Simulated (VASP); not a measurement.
# Mg2BrCl3: accuracy against cost in the precision settings and speed settings, part 5 of 5

A convergence test on Mg2BrCl3: the precision settings and speed settings. The atoms are off their equilibrium sites, so that forces can be compared too. The series runs use PBE, on a cell relaxed with PBE. The cell is invented: it takes the structure of a Materials Project entry for MgCl2 (space group 2 there), with some of its atoms replaced by other elements, volume scaled by an estimate. It may not be a known or stable phase.

VASP 6.6.1; PBE; plane waves and PAW (Br, Cl, Mg); invented cell.

Still holding for the runs below: Spin-orbit coupling is off here; it would split degenerate levels, and it lifts a valence top of Br p states by about 0.1 eV.

So far. Step 20 (Speed settings: NSIM = 8): Against the first of the series the energy stays within 0.01 meV an atom and the pressure within 0.01 GPa, after 14 cycles in 37 s. Step 21 (Speed settings: ALGO = Fast): Against the first of the series the energy stays within 0.01 meV an atom and the pressure within 0.01 GPa, after 15 cycles in 42 s.

### Step 22. Speed settings: ISYM = 0

File INCAR:

```
SYSTEM = Mg2BrCl3
PREC = Accurate
ENCUT = 400
EDIFF = 1E-06
NELM = 100
ISMEAR = -1
SIGMA = 0.05
LREAL = .FALSE.
ALGO = Normal
GGA = PE
NBANDS = 22
LORBIT = 11
LWAVE = .FALSE.
LCHARG = .FALSE.
KPAR = 8
ISIF = 2
ISYM = 0
```

File POSCAR:

```
Mg2BrCl3
1.0
    6.8250522344      0.0123374072     -0.0203061969
    1.5694631944      7.1769037554     -0.1079299663
    2.9025531970      2.4592977586      6.0192145089
Br Cl Mg
1 3 2
Direct
    0.5020500000      0.5068460000      0.0013990000
    0.7821230000      0.9843190000      0.9002250000
    0.2155710000      0.0160030000      0.1001490000
    0.4998520000     -0.0011410000      0.4955620000
    0.4904050000      0.8724270000      0.8597500000
    0.4928770000      0.1302090000      0.1452690000
```

File KPOINTS:

```
Automatic mesh
0
Gamma
5 4 5
0 0 0
```

PAW data sets: Br, Cl and Mg (PBE family, release 64).

Started as:

```console
$ mpirun -np 8 vasp_std
```

Output:

```text
[... set-up lines as in an earlier step ...]
 entering main loop
       N       E                     dE             d eps       ncg     rms          rms(c)
[... 5 cycles as in an earlier step ...]
DAV:   6    -0.200570751823E+02    0.88961E+00   -0.16878E+00  2694   0.568E+00    0.384E+00
[... 2 cycles as in an earlier step ...]
DAV:   9    -0.199839466981E+02   -0.61594E-03   -0.22346E-03  2820   0.264E-01    0.173E-01
[... 1 cycle as in an earlier step ...]
DAV:  11    -0.199849039896E+02   -0.94714E-04   -0.19626E-04  2846   0.758E-02    0.290E-02
DAV:  12    -0.199849048830E+02   -0.89336E-06   -0.13270E-05  2772   0.208E-02    0.178E-02
[... 1 cycle as in an earlier step ...]
DAV:  14    -0.199849103488E+02   -0.11594E-07   -0.45525E-07  2016   0.503E-03
   1 F= -.19984910E+02 E0= -.19984910E+02  d E =-.399991E-10
```

Run time: 36 s. Hardware: 8 MPI ranks of AMD EPYC 7R43, shared host; peak memory 3.6 GiB.

From OUTCAR (step 22):

```text
  Total       -1.4236398     -0.2532020      0.2954299     -0.2503646     -0.6305151      0.3466434
  in kB       -7.6831509     -1.3664896      1.5943870     -1.3511767     -3.4027869      1.8707774
  external PRESSURE =      -2.4850845 kB  Pullay stress =       0.0000000 kB

  FREE ENERGIE OF THE ION-ELECTRON SYSTEM (eV)
  ---------------------------------------------------
  free  energy   TOTEN  =       -19.9849103488 eV

[... 4 parts as in an earlier step ...]

[... 1 further part left out ...]
[key lines of the parts left out:]
E-fermi :  -2.7107
```

Against the first of the series the energy stays within 0.01 meV an atom and the pressure within 0.01 GPa, after 14 cycles in 36 s.

### Step 23. Speed settings: PREC = Normal

Changes to INCAR since step 22:

```diff
@@ -1,3 +1,3 @@
 SYSTEM = Mg2BrCl3
-PREC = Accurate
+PREC = Normal
 ENCUT = 400
@@ -16,2 +16 @@
 ISIF = 2
-ISYM = 0
```

POSCAR is that of step 22.

KPOINTS is that of step 22.

Started as:

```console
$ mpirun -np 8 vasp_std
```

Output:

```text
[... set-up lines as in an earlier step ...]
 entering main loop
       N       E                     dE             d eps       ncg     rms          rms(c)
[... 14 cycles as in an earlier step ...]
   1 F= -.19984843E+02 E0= -.19984843E+02  d E =-.400419E-10
```

The job ended after 20 s (8 MPI ranks; peak memory 2.8 GiB).

Parts of OUTCAR (step 23):

```text
[... 6 parts as in an earlier step ...]

[... 1 further part left out ...]
[key lines of the parts left out:]
E-fermi :  -2.7108
```

Against the first of the series the energy moves by +0.01 meV an atom while the pressure stays within 0.01 GPa, after 14 cycles in 20 s.

### Step 24. Speed settings: LPLANE off

Changes to INCAR since step 23:

```diff
@@ -1,3 +1,3 @@
 SYSTEM = Mg2BrCl3
-PREC = Normal
+PREC = Accurate
 ENCUT = 400
@@ -16 +16,2 @@
 ISIF = 2
+LPLANE = .FALSE.
```

POSCAR is that of step 23.

KPOINTS is that of step 23.

Started as:

```console
$ mpirun -np 8 vasp_std
```

Output:

```text
[... set-up lines as in an earlier step ...]
 entering main loop
       N       E                     dE             d eps       ncg     rms          rms(c)
[... 14 cycles as in an earlier step ...]
   1 F= -.19984910E+02 E0= -.19984910E+02  d E =-.399991E-10
```

The job ended after 37 s (8 MPI ranks; peak memory 3.6 GiB).

Parts of OUTCAR (step 24):

```text
[... 6 parts as in an earlier step ...]

[... 1 further part left out ...]
[key lines of the parts left out:]
E-fermi :  -2.7107
```

Against the first of the series the energy stays within 0.01 meV an atom and the pressure within 0.01 GPa, after 14 cycles in 37 s.

### Step 25. The speed settings series as a table

This step: convergence of PBE results with the speed; plane waves and PAW; invented cell (VASP 6.6.1).

This step runs nothing: it gathers the runs above.

Differences are taken from the run with PREC = Normal. Results of the series, by row:

| setting | status | energy less the reference (meV/atom) | pressure (GPa) | largest force difference (meV/Å) | gap (eV) | SCF cycles | wall time (s) |
| --- | --- | --- | --- | --- | --- | --- | --- |
| KPAR = 1, NCORE = 1 | converged | -0.01125 | -0.2487 | 0.573 | 4.611 | 14 | 38 |
| KPAR = 1, NCORE = 2 | converged | -0.01125 | -0.2487 | 0.573 | 4.611 | 14 | 33 |
| KPAR = 1, NCORE = 8 | converged | -0.01124 | -0.2485 | 0.497 | 4.611 | 14 | 26 |
| KPAR = 2, NCORE = 1 | converged | -0.01125 | -0.2487 | 0.573 | 4.611 | 14 | 40 |
| KPAR = 2, NCORE = 4 | converged | -0.01124 | -0.2485 | 0.497 | 4.611 | 14 | 27 |
| KPAR = 8, NCORE = 1 | converged | -0.01124 | -0.2485 | 0.497 | 4.611 | 14 | 39 |
| LREAL = Auto | converged | -0.2677 | -0.2474 | 3.767 | 4.611 | 14 | 46 |
| NSIM = 1 | converged | -0.01126 | -0.2487 | 1.222 | 4.611 | 14 | 35 |
| NSIM = 8 | converged | -0.01125 | -0.2487 | 0.685 | 4.611 | 14 | 37 |
| ALGO = Fast | converged | -0.01127 | -0.2468 | 1.072 | 4.611 | 15 | 42 |
| ISYM = 0 | converged | -0.01124 | -0.2485 | 0.497 | 4.611 | 14 | 36 |
| PREC = Normal | converged | 0 | -0.249 | 0 | 4.611 | 14 | 19.8 |
| LPLANE = .FALSE. | converged | -0.01124 | -0.2485 | 0.497 | 4.611 | 14 | 37 |

### Step 26. Summary of results

```
spread of the pressure over the precision settings : 0.00595 GPa
spread of the energy over the precision settings   : 0.730 meV/atom
fastest of the speed settings                      : PREC = Normal (20 s)
slowest of the speed settings                      : LREAL = Auto (46 s)
spread of the pressure over the speed settings     : 0.00218 GPa
spread of the energy over the speed settings       : 0.268 meV/atom
```

Among the precision settings, LASPH = .TRUE. moves the energy most against PREC = Accurate (-0.4 meV an atom). The fastest converged run is PREC = Low, at 23 s against 46 s; on a shared host such times are rough. LREAL = Auto is slower here: projection in real space pays only in large cells. Among the speed settings, LREAL = Auto moves the energy most against PREC = Normal (-0.3 meV an atom, 3.8 meV/Å in forces). No setting beats the 20 s of PREC = Normal by a fifth or more; the slowest converged run is LREAL = Auto, at 46 s. On a shared host such times are rough.

[Lines on the potential files, build, host, timing and source positions are cut from VASP's logs without a mark.]

[Logs are printed without paths, hosts, clocks, repeated set-up lines and the standing remarks that a program may print on its own settings, such as how far it seeks lower states.]

[Hosts, paths, dates, database ids (printed as entryN), source tags and the programs' standing remarks are cut or masked in the printed files.]

[A measured line is paired with the nearest computed mode of its activity, which favours agreement.]

[In band tables of VASP the shares of atoms and orbitals are scaled to a sum of 1 inside the atoms' spheres.]
